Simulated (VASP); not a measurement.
# YSi2Ir2 (P4/nmm) in VASP: single point with PBEsol

Aim: the single point of YSi2Ir2 with PBEsol.

Program: VASP 6.6.1. These are calculated values, not measurements. Logs are shortened: lines on timing, memory, paths and dates and some standing lists are left out, and cuts for length are marked.

## 1. The crystal as given

The structure is tetragonal, space group P4/nmm (No. 129). The conventional cell has a = 4.091 Å, b = 4.091 Å, c = 9.775 Å, α = 90.00°, β = 90.00°, γ = 90.00°. Around Y (site symmetry 4mm) lie 8 Ir at 3.11 to 3.22 Å and 8 Si at 3.13 to 3.16 Å. Around Si (site symmetry -4m2) lie 4 Ir at 2.40 Å. Around Si (site symmetry 4mm) lie 5 Ir at 2.35 to 2.41 Å. Ir (site symmetry -4m2) has 4 Si at 2.41 Å as nearest neighbours. Ir (site symmetry 4mm) has 5 Si at 2.35 to 2.40 Å as nearest neighbours.

## 2. Single point, PBEsol

Contents of INCAR:

```
SYSTEM = YSi2Ir2
PREC     = Accurate       ! precision mode
ENCUT    = 520            ! plane-wave cutoff, eV
EDIFF    = 1E-7           ! SCF threshold, eV
ISMEAR   = -1             ! smearing method
SIGMA    = 0.1            ! smearing width, eV
LREAL    = .FALSE.        ! projectors in reciprocal space
LASPH    = .TRUE.         ! aspherical terms in the spheres
NELM     = 100            ! most SCF steps
ALGO     = Normal         ! electronic algorithm
ISIF     = 2              ! what is computed and relaxed
LWAVE    = .FALSE.        ! write WAVECAR
LCHARG   = .TRUE.         ! write CHGCAR
GGA      = PS             ! functional
LELF     = .TRUE.         ! ELF
LVHAR    = .TRUE.       
NBANDS   = 48             ! bands
```

Contents of KPOINTS:

```
Automatic mesh
0
G
  12 12 6
  0 0 0
```

Contents of POSCAR:

```
YSi2Ir2
1.0
    4.0907232910      0.0000000000      0.0000000000
    0.0000000000      4.0907232910      0.0000000000
    0.0000000000      0.0000000000      9.7753128017
Y Si Ir
2 4 4
Direct
    0.5000000000      0.0000000000      0.2537833575
    0.0000000000      0.5000000000      0.7462166425
    0.0000000000      0.0000000000      0.5000000000
    0.5000000000      0.5000000000      0.5000000000
    0.5000000000      0.0000000000      0.8689377003
    0.0000000000      0.5000000000      0.1310622997
    0.0000000000      0.0000000000      0.0000000000
    0.5000000000      0.5000000000      0.0000000000
    0.5000000000      0.0000000000      0.6283892588
    0.0000000000      0.5000000000      0.3716107412
```

Potentials or basis: VASP PAW PBE potentials, release 64 (Y_sv, Si, Ir).

Command:

```console
cat potpaw_PBE.64/Y_sv/POTCAR potpaw_PBE.64/Si/POTCAR potpaw_PBE.64/Ir/POTCAR > POTCAR
mpirun -np 1 vasp_std > vasp.out
```

OUTCAR:

```text
SYSTEM = YSi2Ir2
   PREC = Accurate
   ENCUT = 520
   EDIFF = 1E-7
   ISMEAR = -1
   LREAL = .FALSE.
   LASPH = .TRUE.
   NELM = 100
   ISIF = 2
   GGA = PS

 ion  position               nearest neighbor table
   1  0.500  0.000  0.254-  10 3.11  10 3.11  10 3.11  10 3.11   6 3.13   6 3.13   6 3.13   6 3.13
                             4 3.16   3 3.16   4 3.16   3 3.16   7 3.22   8 3.22   7 3.22   8 3.22
   2  0.000  0.500  0.746-   9 3.11   9 3.11   9 3.11   9 3.11   5 3.13   5 3.13   5 3.13   5 3.13
                             3 3.16   3 3.16   4 3.16   4 3.16   8 3.22   8 3.22   7 3.22   7 3.22
   3  0.000  0.000  0.500-   9 2.40  10 2.40  10 2.40   9 2.40   4 2.89   4 2.89   4 2.89   4 2.89
                             1 3.16   2 3.16   2 3.16   1 3.16
   4  0.500  0.500  0.500-   9 2.40  10 2.40   9 2.40  10 2.40   3 2.89   3 2.89   3 2.89   3 2.89
                             2 3.16   1 3.16   2 3.16   1 3.16
   5  0.500  0.000  0.869-   9 2.35   8 2.41   7 2.41   8 2.41   7 2.41   2 3.13   2 3.13   2 3.13
                             2 3.13
   6  0.000  0.500  0.131-  10 2.35   8 2.41   7 2.41   7 2.41   8 2.41   1 3.13   1 3.13   1 3.13
                             1 3.13
   7  0.000  0.000  0.000-   5 2.41   6 2.41   6 2.41   5 2.41   8 2.89   8 2.89   8 2.89   8 2.89
                             1 3.22   2 3.22   2 3.22   1 3.22
   8  0.500  0.500  0.000-   5 2.41   6 2.41   5 2.41   6 2.41   7 2.89   7 2.89   7 2.89   7 2.89
                             2 3.22   1 3.22   2 3.22   1 3.22
   9  0.500  0.000  0.628-   5 2.35   4 2.40   3 2.40   4 2.40   3 2.40   2 3.11   2 3.11   2 3.11
                             2 3.11   1 3.66
  10  0.000  0.500  0.372-   6 2.35   4 2.40   3 2.40   3 2.40   4 2.40   1 3.11   1 3.11   1 3.11
                             1 3.11   2 3.66

  LATTYP: Found a simple tetragonal cell.
 ALAT       =     4.0907232910
 C/A-ratio  =     2.3896294387

  Lattice vectors:

 A1 = (   4.0907232910,   0.0000000000,   0.0000000000)
 A2 = (   0.0000000000,   4.0907232910,   0.0000000000)
 A3 = (   0.0000000000,   0.0000000000,   9.7753128017)

Analysis of symmetry for initial positions (statically):
=====================================================================
 Subroutine PRICEL returns:
 Original cell was already a primitive cell.

 Routine SETGRP: Setting up the symmetry group for a
 simple tetragonal supercell.

 Subroutine GETGRP returns: Found 16 space group operations
 (whereof  8 operations were pure point group operations)
 out of a pool of 16 trial point group operations.

The static configuration has the point symmetry D_2d.
 The point group associated with its full space group is D_4h.

Analysis of symmetry for dynamics (positions and initial velocities):
=====================================================================
 Subroutine PRICEL returns:
 Original cell was already a primitive cell.

 Routine SETGRP: Setting up the symmetry group for a
 simple tetragonal supercell.

 Subroutine GETGRP returns: Found 16 space group operations
 (whereof  8 operations were pure point group operations)
 out of a pool of 16 trial point group operations.

The dynamic configuration has the point symmetry D_2d.
 The point group associated with its full space group is D_4h.

 Subroutine INISYM returns: Found 16 space group operations
 (whereof  8 operations are pure point group operations),
 and found     1 'primitive' translations

----------------------------------------------------------------------------------------

                                     Primitive cell

  volume of cell :     163.5803

  direct lattice vectors                    reciprocal lattice vectors
     4.090723291  0.000000000  0.000000000     0.244455547  0.000000000  0.000000000
     0.000000000  4.090723291  0.000000000     0.000000000  0.244455547  0.000000000
     0.000000000  0.000000000  9.775312802     0.000000000  0.000000000  0.102298517

  length of vectors
     4.090723291  4.090723291  9.775312802     0.244455547  0.244455547  0.102298517

  position of ions in fractional coordinates (direct lattice)
     0.500000000  0.000000000  0.253783357
     0.000000000  0.500000000  0.746216643
     0.000000000  0.000000000  0.500000000
     0.500000000  0.500000000  0.500000000
     0.500000000  0.000000000  0.868937700
     0.000000000  0.500000000  0.131062300
     0.000000000  0.000000000  0.000000000
     0.500000000  0.500000000  0.000000000
     0.500000000  0.000000000  0.628389259
     0.000000000  0.500000000  0.371610741

  ion indices of the primitive-cell ions
   primitive index   ion index
                 1           1
                 2           2
                 3           3
                 4           4
                 5           5
                 6           6
                 7           7
                 8           8
                 9           9
                10          10

----------------------------------------------------------------------------------------

 KPOINTS: Automatic mesh

Automatic generation of k-mesh.
 Grid dimensions read from file:
 generate k-points for:   12   12    6

 Generating k-lattice:

  Cartesian coordinates                     Fractional coordinates (reciprocal lattice)
     0.020371296  0.000000000  0.000000000     0.083333333  0.000000000  0.000000000
     0.000000000  0.020371296  0.000000000     0.000000000  0.083333333  0.000000000
     0.000000000  0.000000000  0.017049753     0.000000000  0.000000000  0.166666667

  Length of vectors
     0.020371296  0.020371296  0.017049753

  Shift w.r.t. Gamma in fractional coordinates (k-lattice)
     0.000000000  0.000000000  0.000000000

 Subroutine IBZKPT returns following result:
 ===========================================

 Found    112 irreducible k-points:

 Following reciprocal coordinates:
            Coordinates               Weight
  0.000000  0.000000  0.000000      1.000000
  0.083333  0.000000  0.000000      4.000000
  0.166667  0.000000  0.000000      4.000000
  0.250000  0.000000  0.000000      4.000000
  0.333333  0.000000  0.000000      4.000000
  0.416667  0.000000  0.000000      4.000000
[... 16 lines left out ...]
  0.333333  0.333333  0.000000      4.000000
  0.416667  0.333333  0.000000      8.000000
 [... further k-points ...]
   k-points           NKPTS =    112   k-points in BZ     NKDIM =    112   number of bands    NBANDS=     48
   number of dos      NEDOS =    301   number of ions     NIONS =     10
   total plane-waves  NPLWV =  72000
   dimension x,y,z NGX =    30 NGY =   30 NGZ =   80
   dimension x,y,z NGXF=    60 NGYF=   60 NGZF=  160
   ions per type =               2   4   4
   NGX,Y,Z   is equivalent  to a cutoff of  12.19, 12.19, 13.61 a.u.
   NGXF,Y,Z  is equivalent  to a cutoff of  24.38, 24.38, 27.21 a.u.
 SYSTEM =  YSi2Ir2
   PREC   = accura    normal or accurate (medium, high low for compatibility)
   ISTART =      0    job   : 0-new  1-cont  2-samecut
   ICHARG =      2    charge: 1-file 2-atom 10-const
   ISPIN  =      1    spin polarized calculation?
   LNONCOLLINEAR =      F non collinear calculations
   LSORBIT =      F    spin-orbit coupling
   LASPH  =      T    aspherical Exc in radial PAW
   ENCUT  =  520.0 eV  38.22 Ry    6.18 a.u.   7.61  7.61 18.18*2*pi/ulx,y,z
   NELM   =    100;   NELMIN=  2; NELMDL= -5     # of ELM steps
   EDIFF  = 0.1E-06   stopping-criterion for ELM
   LREAL  =      F    real-space projection
   EDIFFG = 0.1E-05   stopping-criterion for IOM
   NSW    =      0    number of steps for IOM
   IBRION =     -1    ionic relax: 0-MD 1-quasi-New 2-CG
   NFREE  =      0    steps in history (QN), initial steepest desc. (CG)
   ISIF   =      2    stress and relaxation
   ISYM   =      2    0-nonsym 1-usesym 2-fastsym
   POTIM  = 0.5000    time-step for ionic-motion
   TEBEG  =    0.0;   TEEND  =   0.0 temperature during run
   PSTRESS=    0.0 pullay stress
   NELECT =      74.0000    total number of electrons
   NUPDOWN=      -1.0000    fix difference up-down
   EMIN   =  10.00;   EMAX   =-10.00  energy-range for DOS
   EFERMI =   0.00;   METHOD = LEGACY
   ISMEAR =    -1;   SIGMA  =   0.10  broadening in eV -4-tet -1-fermi 0-gaus
   EFERMI_NEDOS =   21; number of points for ismear=-14 and -15
   IALGO  =     38    algorithm
   IMIX   =      4    mixing-type and parameters
     AMIX     =   0.40;   BMIX     =  1.00
     AMIX_MAG =   1.60;   BMIX_MAG =  1.00
  volume/ion in A,a.u.               =      16.36       110.39
  Fermi-wavevector in a.u.,A,eV,Ry     =   1.256729  2.374874 21.488617  1.579369
  Thomas-Fermi vector in A             =   2.390423
   LORBIT       =      0    0 simple, 1 ext, 2 COOP (PROOUT), +10 PAW based schemes
   GGA     = PS    functional components
   LHFCALC =     F    Hartree Fock is set to
   AEXX    =    0.0000 exact exchange contribution
   IVDW    =     0    specifies the selected vdW correction
   LEPSILON=     F    determine dielectric tensor
   LRPA    =     F    only Hartree local field effects (RPA)
 non-spin polarized calculation
  energy-cutoff  :      520.00
  volume of cell :      163.58
 maximum number of plane-waves:      4432
   NGX = 15   NGY = 15   NGZ = 37

 number of electron      73.9999990 magnetization

 Free energy of the ion-electron system (eV)
  ---------------------------------------------------
  ext. energy  EPLUGINS =         0.00000000
  ---------------------------------------------------
  free energy    TOTEN  =       -87.03981127 eV

  energy without entropy =      -86.88745049  energy(sigma->0) =      -86.96363088

 E-fermi :   8.0522     XC(G=0): -12.0045

 val. band max:        8.0515075628   @ k =   0.2500   0.0833   0.0000
 cond. band min:       8.0539015145   @ k =   0.3333   0.3333   0.0000
 fundamental gap:      0.0023939518
 Fermi energy:         8.0522348137

 k-point     1 :       0.0000    0.0000    0.0000
  band No.  band energies     occupation
      1     -34.1563      2.00000
      2     -34.1558      2.00000
      3     -14.3105      2.00000
      4     -14.2870      2.00000
      5     -14.1604      2.00000
      6     -14.1604      2.00000
[... 40 lines left out ...]
     47      11.6704      0.00000
     48      11.7843      0.00000
[... 1171 lines left out ...]
     47      12.7329      0.00000
     48      12.8498      0.00000

 [... further k-points ...]
[... 5 lines left out ...]
  --------------------------------------------------------------------------------------
  -------------------------------------------------------------------------------------
  Total        0.4235316      0.4235316      0.4227229      0.0000000      0.0000000     -0.0000000
  in kB        4.1482555      4.1482555      4.1403349      0.0000000      0.0000000     -0.0000000
  external PRESSURE =       4.1456153 kB  Pullay stress =       0.0000000 kB

 VOLUME and BASIS-vectors are now :
 -----------------------------------------------------------------------------
  energy-cutoff  :      520.00
  volume of cell :      163.58
      direct lattice vectors                 reciprocal lattice vectors
     4.090723291  0.000000000  0.000000000     0.244455547  0.000000000  0.000000000
     0.000000000  4.090723291  0.000000000     0.000000000  0.244455547  0.000000000
     0.000000000  0.000000000  9.775312802     0.000000000  0.000000000  0.102298517

 POSITION                                       TOTAL-FORCE (eV/Angst)
 -----------------------------------------------------------------------------------
      2.04536      0.00000      2.48081         0.000000     -0.000000     -0.003536
      0.00000      2.04536      7.29450         0.000000     -0.000000      0.003536
      0.00000      0.00000      4.88766         0.000000     -0.000000      0.000000
      2.04536      2.04536      4.88766         0.000000      0.000000      0.000000
      2.04536      0.00000      8.49414         0.000000      0.000000     -0.028637
      0.00000      2.04536      1.28117         0.000000     -0.000000      0.028637
      0.00000      0.00000      0.00000        -0.000000      0.000000      0.000000
      2.04536      2.04536      0.00000         0.000000     -0.000000      0.000000
      2.04536      0.00000      6.14270        -0.000000     -0.000000      0.048573
      0.00000      2.04536      3.63261         0.000000     -0.000000     -0.048573
 -----------------------------------------------------------------------------------
    total drift:                                0.000000      0.000000     -0.000000

  FREE ENERGIE OF THE ION-ELECTRON SYSTEM (eV)
  ---------------------------------------------------
  free  energy   TOTEN  =       -87.0398112696 eV

  energy  without entropy=      -86.8874504852  energy(sigma->0) =      -86.96363088
```

Run time: 30 min. Hardware: 1 thread of AMD EPYC 7R43 (Zen 3), shared host; peak memory 0.77 GiB.

Results:

```
Free energy            : -87.0398 eV
Pressure               : 0.4 GPa
Largest force          : 0.049 eV/Å
Band gap on the k mesh : none (metal or under the smearing width)
```

Forces on the atoms (eV/Å):
```
Y    0.000  0.000 -0.004
Y    0.000  0.000  0.004
Si   0.000  0.000  0.000
Si   0.000  0.000  0.000
Si   0.000  0.000 -0.029
Si   0.000  0.000  0.029
Ir   0.000  0.000  0.000
Ir   0.000  0.000  0.000
Ir   0.000  0.000  0.049
Ir   0.000  0.000 -0.049
```

Caveat: the PAW data sets were made with another functional, which shifts forces and pressure a little.
